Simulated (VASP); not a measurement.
# SrNbO3 (Pm-3m) in VASP: further runs

The runs below take SrNbO3 through single point, with PBEsol.

Program: VASP 6.6.1. These are calculated values, not measurements. Logs are shortened: lines on timing, memory, paths and dates and some standing lists are left out, and cuts for length are marked.

## 1. The cell of the first run

Symmetry: Pm-3m, No. 221, cubic system. Conventional cell: a = 4.070 Å, b = 4.070 Å, c = 4.070 Å, α = 90.00°, β = 90.00°, γ = 90.00°. Sr (site symmetry m-3m) has 12 O at 2.88 Å and 8 Nb at 3.52 Å within 3.8 Å. Within 2.7 Å of Nb (site symmetry m-3m) lie 6 O at 2.03 Å. Within 2.7 Å of O (site symmetry 4/mmm) lie 2 Nb at 2.03 Å.

## 2. Single point, PBEsol

INCAR reads:

```
SYSTEM = SrNbO3
  PREC = Accurate
  ENCUT = 600
  EDIFF = 1E-6
  ISMEAR = -1
  SIGMA = 0.1
  LREAL = .False.
  LASPH = .True.
  NELM = 120
  ALGO = Normal
  ISIF = 2
  LWAVE = .False.
  LCHARG = .False.
  GGA = PS
  NBANDS = 28
  GGA_COMPAT = .False.
```

KPOINTS reads:

```
Automatic mesh
0
Gamma
  6 6 6
  0 0 0
```

POSCAR reads:

```
SrNbO3
1.0
    4.0696900000      0.0000000000      0.0000000000
    0.0000000000      4.0696900000      0.0000000000
    0.0000000000      0.0000000000      4.0696900000
Sr Nb O
1 1 3
Direct
    0.5000000000      0.5000000000      0.5000000000
    0.0000000000      0.0000000000      0.0000000000
    0.0000000000      0.5000000000      0.0000000000
    0.0000000000      0.0000000000      0.5000000000
    0.5000000000      0.0000000000      0.0000000000
```

Potentials or basis: VASP PAW PBE potentials, release 64 (Sr_sv, Nb_sv, O).

Launch:

```
> cat potpaw_PBE.64/Sr_sv/POTCAR potpaw_PBE.64/Nb_sv/POTCAR potpaw_PBE.64/O/POTCAR > POTCAR
> mpirun -np 1 vasp_std > vasp.out
```

OUTCAR:

```text
SYSTEM = SrNbO3
   PREC = Accurate
   ENCUT = 600
   EDIFF = 1E-6
   ISMEAR = -1
   LREAL = .False.
   LASPH = .True.
   NELM = 120
   ISIF = 2
   GGA = PS

 ion  position               nearest neighbor table
   1  0.500  0.500  0.500-   3 2.88   4 2.88   5 2.88   3 2.88   5 2.88   4 2.88   5 2.88   5 2.88
                             3 2.88   4 2.88   3 2.88   4 2.88   2 3.52   2 3.52   2 3.52   2 3.52
   2  0.000  0.000  0.000-   3 2.03   4 2.03   5 2.03   4 2.03   3 2.03   5 2.03   1 3.52   1 3.52
                             1 3.52   1 3.52   1 3.52   1 3.52   1 3.52   1 3.52
   3  0.000  0.500  0.000-   2 2.03   2 2.03   1 2.88   1 2.88   1 2.88   1 2.88
   4  0.000  0.000  0.500-   2 2.03   2 2.03   1 2.88   1 2.88   1 2.88   1 2.88
   5  0.500  0.000  0.000-   2 2.03   2 2.03   1 2.88   1 2.88   1 2.88   1 2.88

  LATTYP: Found a simple cubic cell.
 ALAT       =     4.0696900000

  Lattice vectors:

 A1 = (   4.0696900000,   0.0000000000,   0.0000000000)
 A2 = (   0.0000000000,   4.0696900000,   0.0000000000)
 A3 = (   0.0000000000,   0.0000000000,   4.0696900000)

Analysis of symmetry for initial positions (statically):
=====================================================================
 Subroutine PRICEL returns:
 Original cell was already a primitive cell.

 Routine SETGRP: Setting up the symmetry group for a
 simple cubic supercell.

 Subroutine GETGRP returns: Found 48 space group operations
 (whereof 48 operations were pure point group operations)
 out of a pool of 48 trial point group operations.

The static configuration has the point symmetry O_h .

Analysis of symmetry for dynamics (positions and initial velocities):
=====================================================================
 Subroutine PRICEL returns:
 Original cell was already a primitive cell.

 Routine SETGRP: Setting up the symmetry group for a
 simple cubic supercell.

 Subroutine GETGRP returns: Found 48 space group operations
 (whereof 48 operations were pure point group operations)
 out of a pool of 48 trial point group operations.

The dynamic configuration has the point symmetry O_h .

 Subroutine INISYM returns: Found 48 space group operations
 (whereof 48 operations are pure point group operations),
 and found     1 'primitive' translations

----------------------------------------------------------------------------------------

                                     Primitive cell

  volume of cell :      67.4037

  direct lattice vectors                    reciprocal lattice vectors
     4.069690000  0.000000000  0.000000000     0.245718961  0.000000000  0.000000000
     0.000000000  4.069690000  0.000000000     0.000000000  0.245718961  0.000000000
     0.000000000  0.000000000  4.069690000     0.000000000  0.000000000  0.245718961

  length of vectors
     4.069690000  4.069690000  4.069690000     0.245718961  0.245718961  0.245718961

  position of ions in fractional coordinates (direct lattice)
     0.500000000  0.500000000  0.500000000
     0.000000000  0.000000000  0.000000000
     0.000000000  0.500000000  0.000000000
     0.000000000  0.000000000  0.500000000
     0.500000000  0.000000000  0.000000000

  ion indices of the primitive-cell ions
   primitive index   ion index
                 1           1
                 2           2
                 3           3
                 4           4
                 5           5

----------------------------------------------------------------------------------------

 KPOINTS: Automatic mesh

Automatic generation of k-mesh.
 Grid dimensions read from file:
 generate k-points for:    6    6    6

 Generating k-lattice:

  Cartesian coordinates                     Fractional coordinates (reciprocal lattice)
     0.040953160  0.000000000  0.000000000     0.166666667  0.000000000  0.000000000
     0.000000000  0.040953160  0.000000000     0.000000000  0.166666667  0.000000000
     0.000000000  0.000000000  0.040953160     0.000000000  0.000000000  0.166666667

  Length of vectors
     0.040953160  0.040953160  0.040953160

  Shift w.r.t. Gamma in fractional coordinates (k-lattice)
     0.000000000  0.000000000  0.000000000

 Subroutine IBZKPT returns following result:
 ===========================================

 Found     20 irreducible k-points:

 Following reciprocal coordinates:
            Coordinates               Weight
  0.000000  0.000000  0.000000      1.000000
  0.166667  0.000000  0.000000      6.000000
  0.333333  0.000000  0.000000      6.000000
  0.500000  0.000000  0.000000      3.000000
  0.166667  0.166667  0.000000     12.000000
  0.333333  0.166667  0.000000     24.000000
[... 12 lines left out ...]
  0.500000  0.500000  0.333333      6.000000
  0.500000  0.500000  0.500000      1.000000
   k-points           NKPTS =     20   k-points in BZ     NKDIM =     20   number of bands    NBANDS=     28
   number of dos      NEDOS =    301   number of ions     NIONS =      5
   total plane-waves  NPLWV =  46656
   dimension x,y,z NGX =    36 NGY =   36 NGZ =   36
   dimension x,y,z NGXF=    72 NGYF=   72 NGZF=   72
   ions per type =               1   1   3
   NGX,Y,Z   is equivalent  to a cutoff of  14.71, 14.71, 14.71 a.u.
   NGXF,Y,Z  is equivalent  to a cutoff of  29.41, 29.41, 29.41 a.u.
 SYSTEM =  SrNbO3
   PREC   = accura    normal or accurate (medium, high low for compatibility)
   ISTART =      0    job   : 0-new  1-cont  2-samecut
   ICHARG =      2    charge: 1-file 2-atom 10-const
   ISPIN  =      1    spin polarized calculation?
   LNONCOLLINEAR =      F non collinear calculations
   LSORBIT =      F    spin-orbit coupling
   LASPH  =      T    aspherical Exc in radial PAW
   ENCUT  =  600.0 eV  44.10 Ry    6.64 a.u.   8.13  8.13  8.13*2*pi/ulx,y,z
   NELM   =    120;   NELMIN=  2; NELMDL= -5     # of ELM steps
   EDIFF  = 0.1E-05   stopping-criterion for ELM
   LREAL  =      F    real-space projection
   EDIFFG = 0.1E-04   stopping-criterion for IOM
   NSW    =      0    number of steps for IOM
   IBRION =     -1    ionic relax: 0-MD 1-quasi-New 2-CG
   NFREE  =      0    steps in history (QN), initial steepest desc. (CG)
   ISIF   =      2    stress and relaxation
   ISYM   =      2    0-nonsym 1-usesym 2-fastsym
   POTIM  = 0.5000    time-step for ionic-motion
   TEBEG  =    0.0;   TEEND  =   0.0 temperature during run
   PSTRESS=    0.0 pullay stress
   NELECT =      41.0000    total number of electrons
   NUPDOWN=      -1.0000    fix difference up-down
   EMIN   =  10.00;   EMAX   =-10.00  energy-range for DOS
   EFERMI =   0.00;   METHOD = LEGACY
   ISMEAR =    -1;   SIGMA  =   0.10  broadening in eV -4-tet -1-fermi 0-gaus
   EFERMI_NEDOS =   21; number of points for ismear=-14 and -15
   IALGO  =     38    algorithm
   IMIX   =      4    mixing-type and parameters
     AMIX     =   0.40;   BMIX     =  1.00
     AMIX_MAG =   1.60;   BMIX_MAG =  1.00
  volume/ion in A,a.u.               =      13.48        90.97
  Fermi-wavevector in a.u.,A,eV,Ry     =   1.387101  2.621241 26.178283  1.924050
  Thomas-Fermi vector in A             =   2.511354
   LORBIT       =      0    0 simple, 1 ext, 2 COOP (PROOUT), +10 PAW based schemes
   GGA     = PS    functional components
   LHFCALC =     F    Hartree Fock is set to
   AEXX    =    0.0000 exact exchange contribution
   IVDW    =     0    specifies the selected vdW correction
   LEPSILON=     F    determine dielectric tensor
   LRPA    =     F    only Hartree local field effects (RPA)
 non-spin polarized calculation
  energy-cutoff  :      600.00
  volume of cell :       67.40
 maximum number of plane-waves:      2301
 NGX is ok and might be reduce to    36
   NGX = 17   NGY = 17   NGZ = 17

 number of electron      40.9999989 magnetization

 Free energy of the ion-electron system (eV)
  ---------------------------------------------------
  ext. energy  EPLUGINS =         0.00000000
  ---------------------------------------------------
  free energy    TOTEN  =       -43.05234686 eV

  energy without entropy =      -43.00400902  energy(sigma->0) =      -43.02817794

 E-fermi :   7.2603     XC(G=0): -11.1900

 val. band max:        7.2495074695   @ k =   0.1667   0.1667   0.1667
 cond. band min:       7.3186284739   @ k =   0.1667   0.1667   0.1667
 fundamental gap:      0.0691210045
 Fermi energy:         7.2603022215

 k-point     1 :       0.0000    0.0000    0.0000
  band No.  band energies     occupation
      1     -49.2776      2.00000
      2     -29.0379      2.00000
      3     -25.4702      2.00000
      4     -25.4702      2.00000
      5     -25.4702      2.00000
      6     -13.0093      2.00000
[... 20 lines left out ...]
     27      10.1535      0.00000
     28      10.1535      0.00000

 k-point     2 :       0.1667    0.0000    0.0000
  band No.  band energies     occupation
      1     -49.2770      2.00000
      2     -29.0355      2.00000
      3     -25.5046      2.00000
      4     -25.4689      2.00000
      5     -25.4689      2.00000
      6     -13.0289      2.00000
[... 20 lines left out ...]
     27      10.1603      0.00000
     28      11.0919      0.00000

 k-point     3 :       0.3333    0.0000    0.0000
  band No.  band energies     occupation
      1     -49.2760      2.00000
      2     -29.0308      2.00000
      3     -25.5722      2.00000
      4     -25.4665      2.00000
      5     -25.4665      2.00000
      6     -13.1674      2.00000
[... 20 lines left out ...]
     27      10.8569      0.00000
     28      11.5986      0.00000

 k-point     4 :       0.5000    0.0000    0.0000
  band No.  band energies     occupation
      1     -49.2754      2.00000
      2     -29.0285      2.00000
      3     -25.6053      2.00000
      4     -25.4653      2.00000
      5     -25.4653      2.00000
      6     -13.2447      2.00000
[... 454 lines left out ...]
     27      12.2863      0.00000
     28      12.8383      0.00000

 k-point    19 :       0.5000    0.5000    0.3333
  band No.  band energies     occupation
      1     -49.2717      2.00000
      2     -29.0065      2.00000
      3     -25.6019      2.00000
      4     -25.6019      2.00000
      5     -25.5661      2.00000
      6     -11.9032      2.00000
[... 20 lines left out ...]
     27      12.4851      0.00000
     28      13.0507      0.00000

 k-point    20 :       0.5000    0.5000    0.5000
  band No.  band energies     occupation
      1     -49.2712      2.00000
      2     -29.0039      2.00000
      3     -25.6003      2.00000
      4     -25.6003      2.00000
      5     -25.6003      2.00000
      6     -11.6312      2.00000
[... 20 lines left out ...]
     27      12.7084      0.00000
     28      12.9727      0.00000

------------------------ aborting loop because EDIFF is reached ----------------------------------------

  FORCE on cell =-STRESS in cart. coord.  units (eV):
  Direction    XX          YY          ZZ          XY          YZ          ZX
  --------------------------------------------------------------------------------------
  -------------------------------------------------------------------------------------
  Total       -2.8266937     -2.8266937     -2.8266937     -0.0000000     -0.0000000     -0.0000000
  in kB      -67.1901096    -67.1901096    -67.1901096     -0.0000000     -0.0000000     -0.0000000
  external PRESSURE =     -67.1901096 kB  Pullay stress =       0.0000000 kB

 VOLUME and BASIS-vectors are now :
 -----------------------------------------------------------------------------
  energy-cutoff  :      600.00
  volume of cell :       67.40
      direct lattice vectors                 reciprocal lattice vectors
     4.069690000  0.000000000  0.000000000     0.245718961  0.000000000  0.000000000
     0.000000000  4.069690000  0.000000000     0.000000000  0.245718961  0.000000000
     0.000000000  0.000000000  4.069690000     0.000000000  0.000000000  0.245718961

 POSITION                                       TOTAL-FORCE (eV/Angst)
 -----------------------------------------------------------------------------------
      2.03484      2.03484      2.03484         0.000000      0.000000      0.000000
      0.00000      0.00000      0.00000         0.000000      0.000000      0.000000
      0.00000      2.03484      0.00000         0.000000      0.000000      0.000000
      0.00000      0.00000      2.03484         0.000000      0.000000      0.000000
      2.03484      0.00000      0.00000         0.000000      0.000000      0.000000
 -----------------------------------------------------------------------------------
    total drift:                                0.000000      0.000000     -0.000000

  FREE ENERGIE OF THE ION-ELECTRON SYSTEM (eV)
  ---------------------------------------------------
  free  energy   TOTEN  =       -43.0523468553 eV

  energy  without entropy=      -43.0040090177  energy(sigma->0) =      -43.02817794
```

Wall time 44 s (1 thread of Intel Xeon 8481C, shared host); peak memory 0.23 GiB.

Results:

| Property | Result |
| --- | --- |
| Free energy | -43.0523 eV |
| Pressure | -6.7 GPa |
| Band gap on the k mesh | zero (an odd number of electrons rules out a gap without spin polarisation) |

Caveat: the cell stands under tension; the PAW data sets were made with another functional, which shifts forces and pressure a little; an odd number of electrons without spin polarisation forces a metal; a magnetic or distorted state may lie lower.

## 3. Single point, PBEsol

INCAR reads:

```
  PREC = Accurate
  ENCUT = 600
  EDIFF = 1E-6
  ISMEAR = -1
  SIGMA = 0.1
  LREAL = False
  LASPH = True
  NELM = 120
  ALGO = Normal
  ISIF = 2
  LWAVE = False
  LCHARG = False
  GGA = PS
  NBANDS = 28
  GGA_COMPAT = False
```

KPOINTS reads:

```
Automatic mesh
0
Gamma
  3 3 3
```

POSCAR is that of step 2.

Potentials or basis: VASP PAW PBE potentials, release 64 (Sr_sv, Nb_sv, O).

Launch:

```
> cat potpaw_PBE.64/Sr_sv/POTCAR potpaw_PBE.64/Nb_sv/POTCAR potpaw_PBE.64/O/POTCAR > POTCAR
> mpirun -np 1 vasp_std > vasp.out
```

Wall time 17 s (1 thread of Intel Xeon 8481C, shared host); peak memory 0.21 GiB.

The run converged. Its results:

| Quantity | Value |
| --- | --- |
| Free energy | -43.0062 eV |
| Pressure | -6.3 GPa |
| Band gap on the k mesh | zero (an odd number of electrons rules out a gap without spin polarisation) |

Levels at points of the mesh, in eV from the Fermi level:
| k point | band 17 | band 18 | band 19 | band 20 | band 21 | band 22 | band 23 | band 24 |
| --- | --- | --- | --- | --- | --- | --- | --- | --- |
| (0.00, 0.00, 0.00) | -5.14 | -4.51 | -4.51 | -4.51 | -1.77 | -1.77 | -1.77 | 0.91 |

Caveat: the k points lie up to 0.51 Å⁻¹ apart, too coarse for converged energies and pressures of a metal; the PAW data sets were made with another functional, which shifts forces and pressure a little; an odd number of electrons without spin polarisation forces a metal; a magnetic or distorted state may lie lower.

The gap in the log of VASP goes by the Fermi energy; the results here count the filled bands.